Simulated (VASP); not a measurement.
# BiBrO (P4/nmm) in VASP: further runs

One crystal, BiBrO, is run at these levels: HSE06, HSE03, PBE0, LDA; tasks: band structure.

Everything below comes from runs of VASP 6.6.1. Logs are shortened: lines on timing, memory, paths and dates and some standing lists are left out, and cuts for length are marked.

**1. The structure**

Symmetry: P4/nmm, No. 129, tetragonal system. Conventional cell: a = 3.916 Å, b = 3.916 Å, c = 8.077 Å, α = 90.00°, β = 90.00°, γ = 90.00°. Around Bi (site symmetry 4mm) lie 4 O at 2.32 Å. Br (site symmetry 4mm) has 4 Bi at 3.18 Å and 4 O at 3.42 Å as nearest neighbours. Around O (site symmetry -4m2) lie 4 Bi at 2.32 Å.

**2. Band structure, HSE06**

POSCAR reads:

```
BiBrO
1.0
    3.9160000000      0.0000000000      0.0000000000
    0.0000000000      3.9160000000      0.0000000000
    0.0000000000      0.0000000000      8.0770000000
Bi Br O
2 2 2
Direct
    0.5000000000      0.0000000000      0.8460000000
    0.0000000000      0.5000000000      0.1540000000
    0.5000000000      0.0000000000      0.3470000000
    0.0000000000      0.5000000000      0.6530000000
    0.5000000000      0.5000000000      0.0000000000
    0.0000000000      0.0000000000      0.0000000000
```

INCAR.step1 reads:

```
SYSTEM = BiBrO
  PREC = Accurate
  ENCUT = 520
  EDIFF = 1E-5
  ISMEAR = 0
  SIGMA = 0.02
  LREAL = .False.
  LASPH = .True.
  NELM = 80
  ALGO = Normal
  ISIF = 2
  LWAVE = .True.
  LCHARG = .False.
  NBANDS = 37
  GGA = PE
  KPAR = 4
```

INCAR.step2 reads:

```
SYSTEM = BiBrO
  PREC = Accurate
  ENCUT = 520
  EDIFF = 1E-6
  ISMEAR = 0
  SIGMA = 0.02
  LREAL = .False.
  LASPH = .True.
  NELM = 80
  ALGO = Normal
  ISIF = 2
  LWAVE = .False.
  LCHARG = .False.
  GGA = PE
  LHFCALC = .True.
  HFSCREEN = 0.2
  PRECFOCK = Fast
  NBANDS = 37
  ISTART = 1
  KPAR = 4
```

KPOINTS reads:

```
regular mesh
0
Gamma
  4 4 2
  0 0 0
```

KPOINTS_OPT reads:

```
path GXMGZRAZ,XR,MA
8
line-mode
reciprocal
 0.0000000000  0.0000000000  0.0000000000  G
 0.0000000000  0.5000000000  0.0000000000  X

 0.0000000000  0.5000000000  0.0000000000  X
 0.5000000000  0.5000000000  0.0000000000  M

 0.5000000000  0.5000000000  0.0000000000  M
 0.0000000000  0.0000000000  0.0000000000  G

 0.0000000000  0.0000000000  0.0000000000  G
 0.0000000000  0.0000000000  0.5000000000  Z

 0.0000000000  0.0000000000  0.5000000000  Z
 0.0000000000  0.5000000000  0.5000000000  R

 0.0000000000  0.5000000000  0.5000000000  R
 0.5000000000  0.5000000000  0.5000000000  A

 0.5000000000  0.5000000000  0.5000000000  A
 0.0000000000  0.0000000000  0.5000000000  Z

 0.0000000000  0.5000000000  0.0000000000  X
 0.0000000000  0.5000000000  0.5000000000  R

 0.5000000000  0.5000000000  0.0000000000  M
 0.5000000000  0.5000000000  0.5000000000  A
```

Potentials or basis: VASP PAW PBE potentials, release 64 (Bi_d, Br, O).

The run is started by

```sh
cat potpaw_PBE.64/Bi_d/POTCAR potpaw_PBE.64/Br/POTCAR potpaw_PBE.64/O/POTCAR > POTCAR
cp INCAR.step1 INCAR
mpirun -np 4 vasp_std > vasp.out
cp INCAR.step2 INCAR
mpirun -np 4 vasp_std > vasp.out
```

OUTCAR:

```text
SYSTEM = BiBrO
   PREC = Accurate
   ENCUT = 520
   EDIFF = 1E-6
   ISMEAR = 0
   LREAL = .False.
   LASPH = .True.
   NELM = 80
   ISIF = 2
   GGA = PE
   LHFCALC = .True.
   HFSCREEN = 0.2
   PRECFOCK = Fast
   ISTART = 1

 ion  position               nearest neighbor table
   1  0.500  0.000  0.846-   5 2.32   6 2.32   5 2.32   6 2.32   4 3.18   4 3.18   4 3.18   4 3.18
                             2 3.72   2 3.72   2 3.72   2 3.72
   2  0.000  0.500  0.154-   5 2.32   6 2.32   6 2.32   5 2.32   3 3.18   3 3.18   3 3.18   3 3.18
                             1 3.72   1 3.72   1 3.72   1 3.72
   3  0.500  0.000  0.347-   2 3.18   2 3.18   2 3.18   2 3.18
   4  0.000  0.500  0.653-   1 3.18   1 3.18   1 3.18   1 3.18
   5  0.500  0.500  0.000-   1 2.32   2 2.32   1 2.32   2 2.32
   6  0.000  0.000  0.000-   1 2.32   2 2.32   2 2.32   1 2.32

  LATTYP: Found a simple tetragonal cell.
 ALAT       =     3.9160000000
 C/A-ratio  =     2.0625638407

  Lattice vectors:

 A1 = (   3.9160000000,   0.0000000000,   0.0000000000)
 A2 = (   0.0000000000,   3.9160000000,   0.0000000000)
 A3 = (   0.0000000000,   0.0000000000,   8.0770000000)

Analysis of symmetry for initial positions (statically):
=====================================================================
 Subroutine PRICEL returns:
 Original cell was already a primitive cell.

 Routine SETGRP: Setting up the symmetry group for a
 simple tetragonal supercell.

 Subroutine GETGRP returns: Found 16 space group operations
 (whereof  8 operations were pure point group operations)
 out of a pool of 16 trial point group operations.

The static configuration has the point symmetry D_2d.
 The point group associated with its full space group is D_4h.

Analysis of symmetry for dynamics (positions and initial velocities):
=====================================================================
 Subroutine PRICEL returns:
 Original cell was already a primitive cell.

 Routine SETGRP: Setting up the symmetry group for a
 simple tetragonal supercell.

 Subroutine GETGRP returns: Found 16 space group operations
 (whereof  8 operations were pure point group operations)
 out of a pool of 16 trial point group operations.

The dynamic configuration has the point symmetry D_2d.
[... 101 lines left out ...]
   ISIF   =      2    stress and relaxation
   ISYM   =      3    0-nonsym 1-usesym 2-fastsym
   POTIM  = 0.5000    time-step for ionic-motion
   TEBEG  =    0.0;   TEEND  =   0.0 temperature during run
   PSTRESS=    0.0 pullay stress
   NELECT =      56.0000    total number of electrons
   NUPDOWN=      -1.0000    fix difference up-down
   EMIN   =  10.00;   EMAX   =-10.00  energy-range for DOS
   EFERMI =   0.00;   METHOD = LEGACY
   ISMEAR =     0;   SIGMA  =   0.02  broadening in eV -4-tet -1-fermi 0-gaus
   EFERMI_NEDOS =   21; number of points for ismear=-14 and -15
   IALGO  =     38    algorithm
   IMIX   =      1    mixing-type and parameters
     AMIX     =   0.40;   BMIX     =  1.00
     AMIX_MAG =   1.60;   BMIX_MAG =  1.00
  volume/ion in A,a.u.               =      20.64       139.31
  Fermi-wavevector in a.u.,A,eV,Ry     =   1.256490  2.374422 21.480429  1.578767
  Thomas-Fermi vector in A             =   2.390195
   LORBIT       =      0    0 simple, 1 ext, 2 COOP (PROOUT), +10 PAW based schemes
   GGA     = PE    functional components
   LHFCALC =     T    Hartree Fock is set to
   PRECFOCK=fast      Normal, Fast or Accurate (Low or Medium for compatibility)
   ENCUT4O =  -1.0   cutoff for four orbital integrals eV
   NKREDX  =     1    reduce k-point grid by
   NKREDY  =     1    reduce k-point grid by
   NKREDZ  =     1    reduce k-point grid by
   AEXX    =    0.2500 exact exchange contribution
   HFSCREEN=    0.2000 screening length (either q_TF or 0.3 A-1)
   HFSCREENC=   0.2000 screening length for correlation (either q_TF or 0.3 A-1)
   ENCUTFOCK=  -1.0 apply spherical cutoff to Coloumb kernel
   IVDW    =     0    specifies the selected vdW correction
   LEPSILON=     F    determine dielectric tensor
   LRPA    =     F    only Hartree local field effects (RPA)
 non-spin polarized calculation
 Gauss-broadening in eV      SIGMA  =   0.02
  energy-cutoff  :      520.00
  volume of cell :      123.86
 maximum number of plane-waves:      3356
 NGX is ok and might be reduce to    30
  NGX = 16; NGY = 16; NGZ = 36

 number of electron      55.9999979 magnetization

 Free energy of the ion-electron system (eV)
  ---------------------------------------------------
  ext. energy  EPLUGINS =         0.00000000
  ---------------------------------------------------
  free energy    TOTEN  =       -34.53726600 eV

  energy without entropy =      -34.53726600  energy(sigma->0) =      -34.53726600

 E-fermi :   3.5897     XC(G=0):  -8.2845

 val. band max:        3.4505585110   @ k =   0.5000   0.0000   0.5000
 cond. band min:       6.6679860938   @ k =   0.0000   0.0000   0.5000
 fundamental gap:      3.2174275828
 Fermi energy:         3.5896568866

 k-point     1 :       0.0000    0.0000    0.0000
  band No.  band energies     occupation
      1     -20.4922      2.00000
      2     -20.2552      2.00000
      3     -20.2552      2.00000
      4     -20.2403      2.00000
      5     -20.2336      2.00000
      6     -20.1995      2.00000
[... 469 lines left out ...]
     36      14.7927      0.00000
     37      15.8715      0.00000

------------------------ aborting loop because EDIFF is reached ----------------------------------------

  FORCE on cell =-STRESS in cart. coord.  units (eV):
  Direction    XX          YY          ZZ          XY          YZ          ZX
  --------------------------------------------------------------------------------------
  -------------------------------------------------------------------------------------
  Total        0.4377080      0.4377080      0.6940578      0.0000000      0.0000000      0.0000000
  in kB        5.6618660      5.6618660      8.9778173      0.0000000      0.0000000      0.0000000
  external PRESSURE =       6.7671831 kB  Pullay stress =       0.0000000 kB

 VOLUME and BASIS-vectors are now :
 -----------------------------------------------------------------------------
  energy-cutoff  :      520.00
  volume of cell :      123.86
      direct lattice vectors                 reciprocal lattice vectors
     3.916000000  0.000000000  0.000000000     0.255362615  0.000000000  0.000000000
     0.000000000  3.916000000  0.000000000     0.000000000  0.255362615  0.000000000
     0.000000000  0.000000000  8.077000000     0.000000000  0.000000000  0.123808345

 POSITION                                       TOTAL-FORCE (eV/Angst)
 -----------------------------------------------------------------------------------
      1.95800      0.00000      6.83314        -0.000000      0.000000      0.060582
      0.00000      1.95800      1.24386         0.000000     -0.000000     -0.060582
      1.95800      0.00000      2.80272        -0.000000     -0.000000     -0.152145
      0.00000      1.95800      5.27428         0.000000      0.000000      0.152145
      1.95800      1.95800      0.00000        -0.000000     -0.000000      0.000000
      0.00000      0.00000      0.00000        -0.000000     -0.000000      0.000000
 -----------------------------------------------------------------------------------
    total drift:                               -0.000002     -0.000001     -0.000022

  FREE ENERGIE OF THE ION-ELECTRON SYSTEM (eV)
  ---------------------------------------------------
  free  energy   TOTEN  =       -34.5372660020 eV

  energy  without entropy=      -34.5372660020  energy(sigma->0) =      -34.53726600
```

OUTCAR.step1:

```text
SYSTEM = BiBrO
   PREC = Accurate
   ENCUT = 520
   EDIFF = 1E-5
   ISMEAR = 0
   LREAL = .False.
[... 709 lines left out ...]
      0.00000      1.95800      5.27428         0.000000     -0.000000      0.010718
      1.95800      1.95800      0.00000         0.000000     -0.000000      0.000000
      0.00000      0.00000      0.00000         0.000000      0.000000      0.000000
 -----------------------------------------------------------------------------------
    total drift:                                0.000000      0.000000      0.000000

  FREE ENERGIE OF THE ION-ELECTRON SYSTEM (eV)
  ---------------------------------------------------
  free  energy   TOTEN  =       -27.6563120327 eV

  energy  without entropy=      -27.6563120327  energy(sigma->0) =      -27.65631203
```

OSZICAR.step1:

```text
N       E                     dE             d eps       ncg     rms          rms(c)
DAV:   1     0.635618905039E+03    0.63562E+03   -0.27199E+04   888   0.167E+03
DAV:   2     0.629701563638E+02   -0.57265E+03   -0.55131E+03   928   0.462E+02
DAV:   3    -0.274644846381E+02   -0.90435E+02   -0.87194E+02  1088   0.184E+02
DAV:   4    -0.318701631938E+02   -0.44057E+01   -0.43712E+01  1014   0.417E+01
DAV:   5    -0.320111402730E+02   -0.14098E+00   -0.14094E+00  1192   0.804E+00    0.126E+01
DAV:   6    -0.277623313005E+02    0.42488E+01   -0.14809E+01  1340   0.411E+01    0.509E+00
DAV:   7    -0.276545402817E+02    0.10779E+00   -0.33551E+00   975   0.971E+00    0.307E+00
DAV:   8    -0.276620939931E+02   -0.75537E-02   -0.60151E-01  1050   0.387E+00    0.125E+00
DAV:   9    -0.276556517064E+02    0.64423E-02   -0.54908E-02  1337   0.187E+00    0.477E-01
DAV:  10    -0.276561677847E+02   -0.51608E-03   -0.16329E-02  1099   0.992E-01    0.104E-01
DAV:  11    -0.276562565794E+02   -0.88795E-04   -0.11994E-03  1108   0.228E-01    0.367E-02
DAV:  12    -0.276563131646E+02   -0.56585E-04   -0.25295E-04  1016   0.811E-02    0.208E-02
DAV:  13    -0.276563120327E+02    0.11319E-05   -0.50293E-05   961   0.582E-02
   1 F= -.27656312E+02 E0= -.27656312E+02  d E =-.718407E-14
```

Run time: 22 min. Hardware: 4 MPI ranks of Intel Xeon 6975P-C (Granite Rapids), shared host; peak memory 0.44 GiB.

What came out:

* Free energy: -34.5373 eV
* Pressure: 0.7 GPa
* Largest force: 0.152 eV/Å
* Band gap on the k mesh: 3.22 eV, indirect (least direct gap 3.31 eV)
* Band gap along the path: 3.08 eV, indirect (least direct gap 3.31 eV)

Forces in eV/Å, atoms in the order of the input:
```
Bi   0.000  0.000  0.061
Bi   0.000  0.000 -0.061
Br   0.000  0.000 -0.152
Br   0.000  0.000  0.152
O    0.000  0.000  0.000
O    0.000  0.000  0.000
```

Stress tensor (GPa, compression positive):
```
0.57 0.00 0.00
0.00 0.57 0.00
0.00 0.00 0.90
```

Levels at the corners of the path, in eV from the valence-band top:
```tsv
point	band 24	band 25	band 26	band 27	band 28	band 29	band 30	band 31	band 32	band 33
Γ	-1.24	-1.24	-0.93	-0.93	-0.74	3.31	4.23	6.03	6.03	7.87
X	-1.28	-0.69	-0.69	-0.16	-0.16	5.37	5.37	5.95	5.95	6.58
X	-1.28	-0.69	-0.69	-0.16	-0.16	5.37	5.37	5.95	5.95	6.58
M	-1.44	-1.38	-1.38	-0.97	-0.97	4.31	4.31	6.24	6.24	7.55
M	-1.44	-1.38	-1.38	-0.97	-0.97	4.31	4.31	6.24	6.24	7.55
Γ	-1.24	-1.24	-0.93	-0.93	-0.74	3.31	4.23	6.03	6.03	7.87
Γ	-1.24	-1.24	-0.93	-0.93	-0.74	3.31	4.23	6.03	6.03	7.87
Z	-1.47	-1.19	-0.62	-0.62	-0.23	3.08	3.49	5.86	5.86	7.95
Z	-1.47	-1.19	-0.62	-0.62	-0.23	3.08	3.49	5.86	5.86	7.95
R	-1.09	-0.70	-0.70	-0.14	-0.14	5.18	5.18	6.00	6.00	6.42
R	-1.09	-0.70	-0.70	-0.14	-0.14	5.18	5.18	6.00	6.00	6.42
A	-2.23	-1.44	-1.44	-1.33	-1.33	5.01	5.01	6.50	6.50	6.86
A	-2.23	-1.44	-1.44	-1.33	-1.33	5.01	5.01	6.50	6.50	6.86
Z	-1.47	-1.19	-0.62	-0.62	-0.23	3.08	3.49	5.86	5.86	7.95
X	-1.28	-0.69	-0.69	-0.16	-0.16	5.37	5.37	5.95	5.95	6.58
R	-1.09	-0.70	-0.70	-0.14	-0.14	5.18	5.18	6.00	6.00	6.42
M	-1.44	-1.38	-1.38	-0.97	-0.97	4.31	4.31	6.24	6.24	7.55
A	-2.23	-1.44	-1.44	-1.33	-1.33	5.01	5.01	6.50	6.50	6.86
```

Caveat: the PAW data sets were made with another functional, which shifts forces and pressure a little; spin-orbit coupling is left out, which as a rule narrows the gap of such compounds by several tenths of an eV; the mesh misses the band edges, which the band path finds closer together.

**3. Band structure, HSE03**

POSCAR is that of step 2.

INCAR.step1 is that of step 2.

Changes to INCAR.step2 since step 2:

```diff
@@ -15,3 +15,3 @@
   LHFCALC = .True.
-  HFSCREEN = 0.2
+  HFSCREEN = 0.3
   PRECFOCK = Fast
```

KPOINTS is that of step 2.

KPOINTS_OPT is that of step 2.

Potentials or basis: VASP PAW PBE potentials, release 64 (Bi_d, Br, O).

The run is started by

```sh
cat potpaw_PBE.64/Bi_d/POTCAR potpaw_PBE.64/Br/POTCAR potpaw_PBE.64/O/POTCAR > POTCAR
cp INCAR.step1 INCAR
mpirun -np 4 vasp_std > vasp.out
cp INCAR.step2 INCAR
mpirun -np 4 vasp_std > vasp.out
```

OUTCAR:

```text
SYSTEM = BiBrO
   PREC = Accurate
   ENCUT = 520
   EDIFF = 1E-6
   ISMEAR = 0
   LREAL = .False.
   LASPH = .True.
   NELM = 80
   ISIF = 2
   GGA = PE
   LHFCALC = .True.
   HFSCREEN = 0.3
   PRECFOCK = Fast
   ISTART = 1

 ion  position               nearest neighbor table
   1  0.500  0.000  0.846-   5 2.32   6 2.32   5 2.32   6 2.32   4 3.18   4 3.18   4 3.18   4 3.18
                             2 3.72   2 3.72   2 3.72   2 3.72
   2  0.000  0.500  0.154-   5 2.32   6 2.32   6 2.32   5 2.32   3 3.18   3 3.18   3 3.18   3 3.18
[... 689 lines left out ...]
  -------------------------------------------------------------------------------------
  Total        0.6081745      0.6081745      0.8484762      0.0000000      0.0000000      0.0000000
  in kB        7.8668952      7.8668952     10.9752601      0.0000000      0.0000000      0.0000000
  external PRESSURE =       8.9030168 kB  Pullay stress =       0.0000000 kB

 VOLUME and BASIS-vectors are now :
 -----------------------------------------------------------------------------
  energy-cutoff  :      520.00
  volume of cell :      123.86
      direct lattice vectors                 reciprocal lattice vectors
     3.916000000  0.000000000  0.000000000     0.255362615  0.000000000  0.000000000
     0.000000000  3.916000000  0.000000000     0.000000000  0.255362615  0.000000000
     0.000000000  0.000000000  8.077000000     0.000000000  0.000000000  0.123808345

 POSITION                                       TOTAL-FORCE (eV/Angst)
 -----------------------------------------------------------------------------------
      1.95800      0.00000      6.83314         0.000000      0.000000      0.027657
      0.00000      1.95800      1.24386         0.000000      0.000000     -0.027657
      1.95800      0.00000      2.80272         0.000000      0.000000     -0.138883
      0.00000      1.95800      5.27428         0.000000     -0.000000      0.138883
      1.95800      1.95800      0.00000         0.000000     -0.000000      0.000000
      0.00000      0.00000      0.00000         0.000000      0.000000      0.000000
 -----------------------------------------------------------------------------------
    total drift:                               -0.000005      0.000003     -0.000030

  FREE ENERGIE OF THE ION-ELECTRON SYSTEM (eV)
  ---------------------------------------------------
  free  energy   TOTEN  =       -33.3937417773 eV

  energy  without entropy=      -33.3937417773  energy(sigma->0) =      -33.39374178
```

It took 21 min on 4 MPI ranks of Intel Xeon 6975P-C (Granite Rapids), shared host; peak memory 0.45 GiB.

Results:

```
Free energy             : -33.3937 eV
Pressure                : 0.9 GPa
Largest force           : 0.139 eV/Å
Band gap on the k mesh  : 3.01 eV, indirect (least direct gap 3.10 eV)
Band gap along the path : 2.87 eV, indirect (least direct gap 3.10 eV)
```

Forces on the atoms (eV/Å):
```
Bi   0.000  0.000  0.028
Bi   0.000  0.000 -0.028
Br   0.000  0.000 -0.139
Br   0.000  0.000  0.139
O    0.000  0.000  0.000
O    0.000  0.000  0.000
```

Levels at the corners of the path, in eV from the valence-band top:
| point | band 24 | band 25 | band 26 | band 27 | band 28 | band 29 | band 30 | band 31 | band 32 | band 33 |
| --- | --- | --- | --- | --- | --- | --- | --- | --- | --- | --- |
| Γ | -1.21 | -1.21 | -0.91 | -0.91 | -0.73 | 3.10 | 4.01 | 5.80 | 5.80 | 7.61 |
| X | -1.25 | -0.68 | -0.68 | -0.16 | -0.16 | 5.15 | 5.15 | 5.72 | 5.72 | 6.33 |
| X | -1.25 | -0.68 | -0.68 | -0.16 | -0.16 | 5.15 | 5.15 | 5.72 | 5.72 | 6.33 |
| M | -1.40 | -1.35 | -1.35 | -0.94 | -0.94 | 4.09 | 4.09 | 6.01 | 6.01 | 7.29 |
| M | -1.40 | -1.35 | -1.35 | -0.94 | -0.94 | 4.09 | 4.09 | 6.01 | 6.01 | 7.29 |
| Γ | -1.21 | -1.21 | -0.91 | -0.91 | -0.73 | 3.10 | 4.01 | 5.80 | 5.80 | 7.61 |
| Γ | -1.21 | -1.21 | -0.91 | -0.91 | -0.73 | 3.10 | 4.01 | 5.80 | 5.80 | 7.61 |
| Z | -1.45 | -1.16 | -0.60 | -0.60 | -0.22 | 2.87 | 3.28 | 5.62 | 5.62 | 7.69 |
| Z | -1.45 | -1.16 | -0.60 | -0.60 | -0.22 | 2.87 | 3.28 | 5.62 | 5.62 | 7.69 |
| R | -1.06 | -0.68 | -0.68 | -0.14 | -0.14 | 4.96 | 4.96 | 5.77 | 5.77 | 6.18 |
| R | -1.06 | -0.68 | -0.68 | -0.14 | -0.14 | 4.96 | 4.96 | 5.77 | 5.77 | 6.18 |
| A | -2.19 | -1.40 | -1.40 | -1.30 | -1.30 | 4.79 | 4.79 | 6.25 | 6.25 | 6.61 |
| A | -2.19 | -1.40 | -1.40 | -1.30 | -1.30 | 4.79 | 4.79 | 6.25 | 6.25 | 6.61 |
| Z | -1.45 | -1.16 | -0.60 | -0.60 | -0.22 | 2.87 | 3.28 | 5.62 | 5.62 | 7.69 |
| X | -1.25 | -0.68 | -0.68 | -0.16 | -0.16 | 5.15 | 5.15 | 5.72 | 5.72 | 6.33 |
| R | -1.06 | -0.68 | -0.68 | -0.14 | -0.14 | 4.96 | 4.96 | 5.77 | 5.77 | 6.18 |
| M | -1.40 | -1.35 | -1.35 | -0.94 | -0.94 | 4.09 | 4.09 | 6.01 | 6.01 | 7.29 |
| A | -2.19 | -1.40 | -1.40 | -1.30 | -1.30 | 4.79 | 4.79 | 6.25 | 6.25 | 6.61 |

Caveat: the PAW data sets were made with another functional, which shifts forces and pressure a little; spin-orbit coupling is left out, which as a rule narrows the gap of such compounds by several tenths of an eV; the mesh misses the band edges, which the band path finds closer together.

[end of part 1 of 2]
